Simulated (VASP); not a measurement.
BaPr under changes of volume

One of the cells (46.581 Å³/atom); the others are scaled copies at fixed shape and fractional positions:

```
CELL_PARAMETERS angstrom
4.03028 0.00000 0.00000
-2.01514 3.49032 0.00000
0.00000 0.00000 6.62272
ATOMIC_POSITIONS crystal
Pr 0.33333 0.66667 0.00000
Ba 0.66667 0.33333 0.50000
```

The cell comes from a database or a generator and needn't be the stable form of this composition.

| Property | Result |
| --- | --- |
| Program | VASP 6.6.1 |
| Functional | PBE |
| Potentials or basis | VASP PAW PBE potentials, release 64 (Pr, Ba_sv) |
| Cutoff | 520 eV |
| k mesh | 8 × 8 × 4 |
| Occupations | fermi-dirac, width 0.05 eV |
| Spin | collinear spin, ferromagnetic start |
| Starting moments | [2.0, 0.0] μB |

| volume (Å³/atom) | energy over the lowest point (meV/atom) | pressure (GPa) | moment (μB per cell) |
| --- | --- | --- | --- |
| 42.927 | 0.00 | 1.1 | 3.00 |
| 43.841 | 49.50 | 0.5 | 3.05 |
| 44.754 | 48.26 | 0.2 | 3.06 |
| 46.581 | 50.20 | -0.3 | 3.08 |
| 47.494 | ? | ? | ? |
| 48.407 | 57.38 | -0.8 | 3.09 |

Task: What does the run at 47.494 Å³/atom give?

Result: Energy over the lowest point 53.19 meV/atom; pressure -0.5 GPa; moment 3.09 μB per cell.

The energies don't lie on one smooth curve, so no fit is given. The run at 42.927 Å³/atom lies farthest off, from a change of basis, grid or state.

Energies are extrapolated to zero smearing.

Caveats: the magnetic or orbital state may not be the lowest; without U or exact exchange the f levels are misplaced, which can close gaps and shift moments and volumes.

Cost: 6 timed runs behind this (PBE equation of state; inputs of 2 atoms) took 5.3 to 7.6 min of wall time each (median 6.1 min), on one MPI rank of Intel Xeon Platinum 8259CL (Skylake/Cascade Lake). Launch command: `mpirun -np 1 vasp_std > vasp.out`. The hosts were shared, so the times are rough.
